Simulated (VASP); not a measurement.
# Lattice of ScPd3 across functionals and dispersion corrections, part 3 of 3

Aim: relax ScPd3 at several levels and hold each cell against experiment. The start is a cell from a database of measured crystal structures.

VASP 6.6.1, plane waves and PAW; the level of theory is named at each step.

Still holding for the runs below: This run has no spin polarisation. Its electron count is odd, so without a moment it is a metal by construction. The k-mesh is coarse for a metal.

So far. Step 3 (Relaxation with LDA): It ends at 14.87 Å³/atom, -5.8 % from the start, with -0.01 GPa left. The conventional cell has a = 3.903 Å. Step 4 (Relaxation with PBE): It ends at 16.04 Å³/atom, +1.6 % from the start, with -0.07 GPa left. The conventional cell has a = 4.004 Å.

## 5. Relaxation with r2SCAN (continued)

Level of this step: r2SCAN; plane waves and PAW (Sc_sv, Pd) (VASP).

OUTCAR, selected parts (step 5):

```text
  Total       -0.0020870     -0.0020870     -0.0020870      0.0000000     -0.0000000     -0.0000000
  in kB       -0.0531803     -0.0531803     -0.0531803      0.0000000     -0.0000000     -0.0000000
  external PRESSURE =      -0.0531803 kB  Pullay stress =       0.0000000 kB

 POSITION                                       TOTAL-FORCE (eV/Angst)
 -----------------------------------------------------------------------------------
      0.00000      0.00000      0.00000        -0.000000      0.000000      0.000000
      0.00000      1.98821      1.98821         0.000000      0.000000      0.000000
      1.98821      0.00000      1.98821        -0.000000      0.000000      0.000000
      1.98821      1.98821      0.00000        -0.000000      0.000000      0.000000
 -----------------------------------------------------------------------------------
    total drift:                                0.000000      0.000000     -0.000000

  FREE ENERGIE OF THE ION-ELECTRON SYSTEM (eV)
  ---------------------------------------------------
  free  energy   TOTEN  =       -83.7467346301 eV

  energy  without entropy=      -83.7214322694  energy(sigma->0) =      -83.73408345

[... 2 parts as in an earlier step ...]

[... 2 further parts left out ...]
[key lines of the parts left out:]
E-fermi :   8.2938
```

Relaxation path:

```csv
step,energy less that of the first step (eV),largest force (eV/Å),pressure (GPa),volume (Å³)
1,0.0000,0.0000,-0.64,63.14
2,0.0003,0.0000,0.82,62.56
3,-0.0005,0.0000,-0.01,62.87
```

```csv
"conventional cell, symmetrised",before,after,change
a (Å),3.982,3.976,-0.1 %
b (Å),3.982,3.976,-0.1 %
c (Å),3.982,3.976,-0.1 %
volume (Å³/atom),15.78,15.72,-0.4 %
```

The relaxed structure:

```
Sc Pd
1.0
     3.97642    0.00000    0.00000
     0.00000    3.97642    0.00000
     0.00000    0.00000    3.97642
Sc Pd
1 3
Direct
  0.00000 0.00000 0.00000
  0.00000 0.50000 0.50000
  0.50000 0.00000 0.50000
  0.50000 0.50000 0.00000
```

It ends at 15.72 Å³/atom, -0.4 % from the start, with -0.01 GPa left. The conventional cell has a = 3.976 Å.

## 6. Relaxation with PBEsol + D3(BJ)

This step: PBEsol with D3(BJ); plane waves and PAW (Sc_sv, Pd) (VASP 6.6.1).

A dispersion term adds the long-range attraction that semilocal functionals lack. D3 with Becke-Johnson damping keeps a finite attraction at short range.

The input, INCAR:

```
SYSTEM = ScPd3
PREC = Accurate
ENCUT = 520
EDIFF = 1E-06
NELM = 100
ISMEAR = -1
SIGMA = 0.05
LREAL = .FALSE.
ALGO = Normal
GGA = PS
IVDW = 12
NBANDS = 26
LASPH = .TRUE.
LORBIT = 11
LWAVE = .FALSE.
LCHARG = .FALSE.
KPAR = 2
IBRION = 2
NSW = 60
ISIF = 3
EDIFFG = -0.01
```

The input, POSCAR:

```
ScPd3
1.0
    3.9820000000      0.0000000000      0.0000000000
    0.0000000000      3.9820000000      0.0000000000
    0.0000000000      0.0000000000      3.9820000000
Sc Pd
1 3
Direct
    0.0000000000      0.0000000000      0.0000000000
    0.0000000000      0.5000000000      0.5000000000
    0.5000000000      0.0000000000      0.5000000000
    0.5000000000      0.5000000000      0.0000000000
```

The input, KPOINTS:

```
Automatic mesh
0
Gamma
5 5 5
0 0 0
```

PAW data sets: Sc_sv and Pd (PBE family, release 64).

Command:

```bash
$ mpirun -np 2 vasp_std
```

What it wrote:

```text
[banner, memory and clock lines left out]
running    2 mpi-ranks, on    1 nodes
[...]
[... a notice as in an earlier step ...]

 LDA part: xc-table for (Slater+PW92), standard interpolation
 POSCAR, INCAR and KPOINTS ok, starting setup
[...]
entering main loop
       N       E                     dE             d eps       ncg     rms          rms(c)
[... 12 cycles as in an earlier step ...]
   1 F= -.30312246E+02 E0= -.30299180E+02  d E =-.303122E+02
[... from here on, the cycles between the ionic steps are left out ...]
   2 F= -.30137425E+02 E0= -.30128845E+02  d E =0.174821E+00
   3 F= -.30473452E+02 E0= -.30461879E+02  d E =-.161206E+00
   4 F= -.30473545E+02 E0= -.30462009E+02  d E =-.161299E+00
[...]
reached required accuracy - stopping structural energy minimisation
```

Wall time 44 s (2 MPI ranks of AMD EPYC 7R43, shared host); peak memory 0.31 GiB; 82 s of CPU time.

From OUTCAR (step 6):

```text
 Edisp (eV)   -2.53348

 Edisp (eV)   -2.53706

  Total      -0.01116    -0.01116    -0.01116    -0.00000     0.00000    -0.00000
  in kB      -0.30377    -0.30377    -0.30377    -0.00000     0.00000    -0.00000
  external pressure =       -0.30 kB  Pullay stress =        0.00 kB

 POSITION                                       TOTAL-FORCE (eV/Angst)
 -----------------------------------------------------------------------------------
      0.00000      0.00000      0.00000         0.000000      0.000000      0.000000
     -0.00000      1.94490      1.94490        -0.000000     -0.000000      0.000000
      1.94490     -0.00000      1.94490         0.000000     -0.000000      0.000000
      1.94490      1.94490      0.00000         0.000000      0.000000      0.000000
 -----------------------------------------------------------------------------------
    total drift:                                0.000000      0.000000     -0.000000

  FREE ENERGIE OF THE ION-ELECTRON SYSTEM (eV)
  ---------------------------------------------------
  free  energy   TOTEN  =       -30.4735451477 eV

  energy  without entropy=      -30.4504729003  energy(sigma->0) =      -30.46200902

[... 2 parts as in an earlier step ...]

[... 2 further parts left out ...]
[key lines of the parts left out:]
E-fermi :   9.0784
```

Dispersion corrections of this kind ignore metallic screening and tend to overbind metals.

It ends at 14.71 Å³/atom, -6.8 % from the start, with -0.03 GPa left. The conventional cell has a = 3.890 Å. Against plain PBEsol, the dispersion term moves a by -1.2 %.

## 7. The cells as a table

This step: relaxed cells at several levels; plane waves and PAW (VASP 6.6.1).

This step runs nothing: it gathers the runs above.

Lengths are those of the conventional cell; cost is the wall time of each run, as given at its step, times its ranks, without the set-up around it. Results by level, by row:

```csv
level,volume (Å³/atom),change from the start (%),a (Å),cost (core minutes)
PBEsol,15.28,-3.2,3.939,0.967
LDA,14.87,-5.8,3.903,1
PBE,16.04,1.6,4.004,0.967
r2SCAN,15.72,-0.4,3.976,3.43
PBEsol + D3(BJ),14.71,-6.8,3.89,1.47
```

## 8. What came out

```json
{
  "volume, PBEsol": "15.28 Å³/atom",
  "volume, LDA": "14.87 Å³/atom",
  "volume, PBE": "16.04 Å³/atom",
  "volume, r2SCAN": "15.72 Å³/atom",
  "volume, PBEsol + D3(BJ)": "14.71 Å³/atom"
}
```

For ScPd3 the levels give volumes between 14.71 Å³/atom (PBEsol + D3(BJ)) and 16.04 Å³/atom (PBE), a spread of 9.0 %, while the cost of the finished runs spans a factor of 3.6. Against the volume of the start, a cell from experiment, r2SCAN comes nearest (-0.4 %) and PBEsol + D3(BJ) lies farthest (-6.8 %); thermal expansion is in that cell alone. Within 2 % of it: PBE and r2SCAN. The costs hold the number of ionic steps as well as the price of the functional. Adding D3(BJ) to PBEsol changes the volume by -3.7 % (a by -1.2 %). Pairwise corrections of the D and TS kind ignore the screening in a metal, so they may overbind here. Within 0.02 Å all end in space group Pm-3m; the runs can't lower the symmetry of the start. The k-sampling is coarse for a metal, so the Fermi level, pressures and the shape of the cell carry errors. Each is a single relaxation on the plane waves of the start cell, so larger changes of volume carry a basis-set error that was not tested here. Zero-point and thermal expansion are not included.

[Lines on the potential files, build, host, timing and source positions are cut from VASP's logs without a mark.]

[Logs are printed without paths, hosts, clocks, repeated set-up lines and the standing remarks that a program may print on its own settings, such as how far it seeks lower states.]

[Hosts, paths, dates, database ids (printed as entryN), source tags and the programs' standing remarks are cut or masked in the printed files.]

[A measured line is paired with the nearest computed mode of its activity, which favours agreement.]

[In band tables of VASP the shares of atoms and orbitals are scaled to a sum of 1 inside the atoms' spheres.]
